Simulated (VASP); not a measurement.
# Sb2Ru (Pnnm) in VASP: single point with r2SCAN

Aim: the single point of Sb2Ru with r2SCAN.

Program: VASP 6.6.1. These are calculated values, not measurements. Logs are shortened: lines on timing, memory, paths and dates and some standing lists are left out, and cuts for length are marked.

## Step 1: The cell of the first run

Symmetry: Pnnm, No. 58, orthorhombic system. The conventional cell has a = 5.951 Å, b = 6.674 Å, c = 3.179 Å, α = 90.00°, β = 90.00°, γ = 90.00°. Within 3.5 Å of Sb (site symmetry m) lie 3 Ru at 2.63 to 2.65 Å and 3 Sb at 2.86 to 3.18 Å. Within 3.5 Å of Ru (site symmetry 2/m) lie 6 Sb at 2.63 to 2.65 Å and 2 Ru at 3.18 Å.

## Step 2: Single point, r2SCAN

POSCAR reads:

```
Sb2Ru
1.0
    5.9513996410      0.0000000000      0.0000000000
    0.0000000000      6.6742995973      0.0000000000
    0.0000000000      0.0000000000      3.1789998082
Sb Ru
4 2
Direct
    0.1812000000      0.3590000000      0.0000000000
    0.8188000000      0.6410000000      0.0000000000
    0.6812000000      0.1410000000      0.5000000000
    0.3188000000      0.8590000000      0.5000000000
    0.0000000000      0.0000000000      0.0000000000
    0.5000000000      0.5000000000      0.5000000000
```

INCAR.step1 reads:

```
SYSTEM = Sb2Ru
ALGO = Normal ; EDIFF = 1E-4
ENCUT = 520 ; GGA = PE
ISMEAR = 0 ; LASPH = .TRUE.
LCHARG = .FALSE. ; LREAL = .FALSE.
LWAVE = .TRUE. ; NBANDS = 33
NELM = 100 ; PREC = Accurate
SIGMA = 0.05
```

INCAR.step2 reads:

```
SYSTEM = Sb2Ru
ALGO = Normal ; EDIFF = 1E-7
ENCUT = 520 ; ISIF = 2
ISMEAR = 0 ; ISTART = 1
LASPH = .TRUE. ; LCHARG = .FALSE.
LMIXTAU = .TRUE. ; LREAL = .FALSE.
LWAVE = .FALSE. ; METAGGA = R2SCAN
NBANDS = 33 ; NELM = 100
PREC = Accurate ; SIGMA = 0.05
```

KPOINTS reads:

```
k-points
0
G
  6 4 10
  0 0 0
```

Potentials or basis: VASP PAW PBE potentials, release 64 (Sb, Ru_pv).

Started as:

```console
$ cat potpaw_PBE.64/Sb/POTCAR potpaw_PBE.64/Ru_pv/POTCAR > POTCAR
$ cp INCAR.step1 INCAR
$ mpirun -np 1 vasp_std > vasp.out
$ cp INCAR.step2 INCAR
$ mpirun -np 1 vasp_std > vasp.out
```

OUTCAR:

```text
SYSTEM = Sb2Ru
   EDIFF = 1E-7
   ENCUT = 520
   ISIF = 2
   ISMEAR = 0
   ISTART = 1
   LASPH = .TRUE.
   LREAL = .FALSE.
   METAGGA = R2SCAN
   NELM = 100
   PREC = Accurate

 ion  position               nearest neighbor table
   1  0.181  0.359  0.000-   5 2.63   6 2.65   6 2.65   2 2.86   3 3.67   3 3.67   3 3.67   3 3.67

   2  0.819  0.641  0.000-   5 2.63   6 2.65   6 2.65   1 2.86   4 3.67   4 3.67   4 3.67   4 3.67

   3  0.681  0.141  0.500-   6 2.63   5 2.65   5 2.65   4 2.86   1 3.67   1 3.67   1 3.67   1 3.67

   4  0.319  0.859  0.500-   6 2.63   5 2.65   5 2.65   3 2.86   2 3.67   2 3.67   2 3.67   2 3.67

   5  0.000  0.000  0.000-   1 2.63   2 2.63   3 2.65   4 2.65   3 2.65   4 2.65
   6  0.500  0.500  0.500-   3 2.63   4 2.63   1 2.65   2 2.65   1 2.65   2 2.65

  LATTYP: Found a simple orthorhombic cell.
 ALAT       =     3.1789998082
 B/A-ratio  =     1.8720981441
 C/A-ratio  =     2.0994966971

  Lattice vectors:

 A1 = (   0.0000000000,   0.0000000000,   3.1789998082)
 A2 = (   5.9513996410,   0.0000000000,   0.0000000000)
 A3 = (   0.0000000000,   6.6742995973,   0.0000000000)

Analysis of symmetry for initial positions (statically):
=====================================================================
 Subroutine PRICEL returns:
 Original cell was already a primitive cell.

 Routine SETGRP: Setting up the symmetry group for a
 simple orthorhombic supercell.

 Subroutine GETGRP returns: Found  8 space group operations
 (whereof  4 operations were pure point group operations)
 out of a pool of  8 trial point group operations.

The static configuration has the point symmetry C_2h.
 The point group associated with its full space group is D_2h.

Analysis of symmetry for dynamics (positions and initial velocities):
=====================================================================
 Subroutine PRICEL returns:
 Original cell was already a primitive cell.

 Routine SETGRP: Setting up the symmetry group for a
 simple orthorhombic supercell.

 Subroutine GETGRP returns: Found  8 space group operations
 (whereof  4 operations were pure point group operations)
 out of a pool of  8 trial point group operations.

The dynamic configuration has the point symmetry C_2h.
 The point group associated with its full space group is D_2h.

 Subroutine INISYM returns: Found  8 space group operations
 (whereof  4 operations are pure point group operations),
 and found     1 'primitive' translations

----------------------------------------------------------------------------------------

                                     Primitive cell

  volume of cell :     126.2744

  direct lattice vectors                    reciprocal lattice vectors
     5.951399641  0.000000000  0.000000000     0.168027701  0.000000000  0.000000000
     0.000000000  6.674299597  0.000000000     0.000000000  0.149828455  0.000000000
     0.000000000  0.000000000  3.178999808     0.000000000  0.000000000  0.314564347

  length of vectors
     5.951399641  6.674299597  3.178999808     0.168027701  0.149828455  0.314564347

  position of ions in fractional coordinates (direct lattice)
     0.181200000  0.359000000  0.000000000
     0.818800000  0.641000000  0.000000000
     0.681200000  0.141000000  0.500000000
     0.318800000  0.859000000  0.500000000
     0.000000000  0.000000000  0.000000000
     0.500000000  0.500000000  0.500000000

  ion indices of the primitive-cell ions
   primitive index   ion index
                 1           1
                 2           2
                 3           3
                 4           4
                 5           5
                 6           6

----------------------------------------------------------------------------------------

 KPOINTS: k-points

Automatic generation of k-mesh.
 Grid dimensions read from file:
 generate k-points for:    6    4   10

 Generating k-lattice:

  Cartesian coordinates                     Fractional coordinates (reciprocal lattice)
     0.028004617  0.000000000  0.000000000     0.166666667  0.000000000  0.000000000
     0.000000000  0.037457114  0.000000000     0.000000000  0.250000000  0.000000000
     0.000000000  0.000000000  0.031456435     0.000000000  0.000000000  0.100000000

  Length of vectors
     0.028004617  0.037457114  0.031456435

  Shift w.r.t. Gamma in fractional coordinates (k-lattice)
     0.000000000  0.000000000  0.000000000

 Subroutine IBZKPT returns following result:
 ===========================================

 Found     72 irreducible k-points:

 Following reciprocal coordinates:
            Coordinates               Weight
  0.000000  0.000000  0.000000      1.000000
  0.166667  0.000000  0.000000      2.000000
  0.333333  0.000000  0.000000      2.000000
  0.500000  0.000000  0.000000      1.000000
  0.000000  0.250000  0.000000      2.000000
  0.166667  0.250000  0.000000      4.000000
[... 16 lines left out ...]
  0.333333  0.500000  0.100000      4.000000
  0.500000  0.500000  0.100000      2.000000
 [... further k-points ...]
   k-points           NKPTS =     72   k-points in BZ     NKDIM =     72   number of bands    NBANDS=     33
   number of dos      NEDOS =    301   number of ions     NIONS =      6
   total plane-waves  NPLWV =  57600
   dimension x,y,z NGX =    48 NGY =   50 NGZ =   24
   dimension x,y,z NGXF=    96 NGYF=  100 NGZF=   48
   ions per type =               4   2
   NGX,Y,Z   is equivalent  to a cutoff of  13.41, 12.45, 12.55 a.u.
   NGXF,Y,Z  is equivalent  to a cutoff of  26.82, 24.91, 25.10 a.u.
 SYSTEM =  Sb2Ru
   PREC   = accura    normal or accurate (medium, high low for compatibility)
   ISTART =      1    job   : 0-new  1-cont  2-samecut
   ICHARG =      0    charge: 1-file 2-atom 10-const
   ISPIN  =      1    spin polarized calculation?
   LNONCOLLINEAR =      F non collinear calculations
   LSORBIT =      F    spin-orbit coupling
   LASPH  =      T    aspherical Exc in radial PAW
   ENCUT  =  520.0 eV  38.22 Ry    6.18 a.u.  11.07 12.41  5.91*2*pi/ulx,y,z
   NELM   =    100;   NELMIN=  2; NELMDL=  0     # of ELM steps
   EDIFF  = 0.1E-06   stopping-criterion for ELM
   LREAL  =      F    real-space projection
   EDIFFG = 0.1E-05   stopping-criterion for IOM
   NSW    =      0    number of steps for IOM
   IBRION =     -1    ionic relax: 0-MD 1-quasi-New 2-CG
   NFREE  =      0    steps in history (QN), initial steepest desc. (CG)
   ISIF   =      2    stress and relaxation
   ISYM   =      2    0-nonsym 1-usesym 2-fastsym
   POTIM  = 0.5000    time-step for ionic-motion
   TEBEG  =    0.0;   TEEND  =   0.0 temperature during run
   PSTRESS=    0.0 pullay stress
   NELECT =      48.0000    total number of electrons
   NUPDOWN=      -1.0000    fix difference up-down
   EMIN   =  10.00;   EMAX   =-10.00  energy-range for DOS
   EFERMI =   0.00;   METHOD = LEGACY
   ISMEAR =     0;   SIGMA  =   0.05  broadening in eV -4-tet -1-fermi 0-gaus
   EFERMI_NEDOS =   21; number of points for ismear=-14 and -15
   IALGO  =     38    algorithm
   IMIX   =      4    mixing-type and parameters
     AMIX     =   0.40;   BMIX     =  1.00
     AMIX_MAG =   1.60;   BMIX_MAG =  1.00
  volume/ion in A,a.u.               =      21.05       142.02
  Fermi-wavevector in a.u.,A,eV,Ry     =   1.185906  2.241037 19.134856  1.406372
  Thomas-Fermi vector in A             =   2.322090
   LORBIT       =      0    0 simple, 1 ext, 2 COOP (PROOUT), +10 PAW based schemes
   METAGGA = R2SCAN    functional components
   LHFCALC =     F    Hartree Fock is set to
   AEXX    =    0.0000 exact exchange contribution
   IVDW    =     0    specifies the selected vdW correction
   LEPSILON=     F    determine dielectric tensor
   LRPA    =     F    only Hartree local field effects (RPA)
 non-spin polarized calculation
 Gauss-broadening in eV      SIGMA  =   0.05
  energy-cutoff  :      520.00
  volume of cell :      126.27
 maximum number of plane-waves:      3432
 NGX is ok and might be reduce to    48
   NGX = 23   NGY = 25   NGZ = 11

 number of electron      48.0000001 magnetization

 Free energy of the ion-electron system (eV)
  ---------------------------------------------------
  ext. energy  EPLUGINS =         0.00000000
  ---------------------------------------------------
  free energy    TOTEN  =      -155.38171851 eV

  energy without entropy =     -155.38168779  energy(sigma->0) =     -155.38170315

 E-fermi :   9.6278     XC(G=0): -11.9212

 val. band max:        9.5451854999   @ k =   0.5000   0.5000   0.5000
 cond. band min:       9.7103559844   @ k =   0.0000   0.0000   0.3000
 fundamental gap:      0.1651704845
 Fermi energy:         9.6277707378

 k-point     1 :       0.0000    0.0000    0.0000
  band No.  band energies     occupation
      1     -34.0927      2.00000
      2     -34.0906      2.00000
      3     -34.0410      2.00000
      4     -34.0396      2.00000
      5     -33.8194      2.00000
      6     -33.8158      2.00000
[... 25 lines left out ...]
     32      16.6457      0.00000
     33      16.9737      0.00000

 k-point     2 :       0.1667    0.0000    0.0000
  band No.  band energies     occupation
      1     -34.0926      2.00000
      2     -34.0908      2.00000
      3     -34.0409      2.00000
      4     -34.0397      2.00000
      5     -33.8191      2.00000
      6     -33.8160      2.00000
[... 25 lines left out ...]
     32      16.3992      0.00000
     33      16.5203      0.00000
[... 754 lines left out ...]
     32      14.4077      0.00000
     33      16.4511      0.00000

 k-point    24 :       0.5000    0.5000    0.1000
  band No.  band energies     occupation
      1     -34.0901      2.00000
      2     -34.0901      2.00000
      3     -34.0512      2.00000
      4     -34.0512      2.00000
      5     -33.8166      2.00000
      6     -33.8166      2.00000
[... 25 lines left out ...]
     32      14.1942      0.00000
     33      17.1019      0.00000

 [... further k-points ...]

------------------------ aborting loop because EDIFF is reached ----------------------------------------

  FORCE on cell =-STRESS in cart. coord.  units (eV):
  Direction    XX          YY          ZZ          XY          YZ          ZX
  --------------------------------------------------------------------------------------
  -------------------------------------------------------------------------------------
  Total        2.0432285      2.0385465      2.3214431      0.0000000      0.0000000      0.0000000
  in kB       25.9246088     25.8652029     29.4546121      0.0000000      0.0000000      0.0000000
  external PRESSURE =      27.0814746 kB  Pullay stress =       0.0000000 kB

 VOLUME and BASIS-vectors are now :
 -----------------------------------------------------------------------------
  energy-cutoff  :      520.00
  volume of cell :      126.27
      direct lattice vectors                 reciprocal lattice vectors
     5.951399641  0.000000000  0.000000000     0.168027701  0.000000000  0.000000000
     0.000000000  6.674299597  0.000000000     0.000000000  0.149828455  0.000000000
     0.000000000  0.000000000  3.178999808     0.000000000  0.000000000  0.314564347

 POSITION                                       TOTAL-FORCE (eV/Angst)
 -----------------------------------------------------------------------------------
      1.07839      2.39607      0.00000         0.065223     -0.066542      0.000000
      4.87301      4.27823      0.00000        -0.065223      0.066542     -0.000000
      4.05409      0.94108      1.58950         0.065223      0.066542      0.000000
      1.89731      5.73322      1.58950        -0.065223     -0.066542     -0.000000
      0.00000      0.00000      0.00000         0.000000      0.000000      0.000000
      2.97570      3.33715      1.58950         0.000000      0.000000      0.000000
 -----------------------------------------------------------------------------------
    total drift:                                0.000000     -0.000000     -0.000000

  FREE ENERGIE OF THE ION-ELECTRON SYSTEM (eV)
  ---------------------------------------------------
  free  energy   TOTEN  =      -155.3817185145 eV

  energy  without entropy=     -155.3816877936  energy(sigma->0) =     -155.38170315
```

Run time: 18 min. Hardware: 1 thread of Intel Xeon 8259CL, shared host; peak memory 0.42 GiB.

Results:

- Free energy: -155.3817 eV
- Pressure: 2.7 GPa
- Largest force: 0.093 eV/Å
- Band gap on the k mesh: 0.17 eV (least direct gap 0.76 eV)

Forces on the atoms (eV/Å):
```
Sb   0.065 -0.067  0.000
Sb  -0.065  0.067  0.000
Sb   0.065  0.067  0.000
Sb  -0.065 -0.067  0.000
Ru   0.000  0.000  0.000
Ru   0.000  0.000  0.000
```

Caveat: semilocal functionals underestimate gaps, and a narrow one can read as zero; the PAW data sets were made with another functional, which shifts forces and pressure a little; spin-orbit coupling is left out, which moves the levels of the heavy elements.
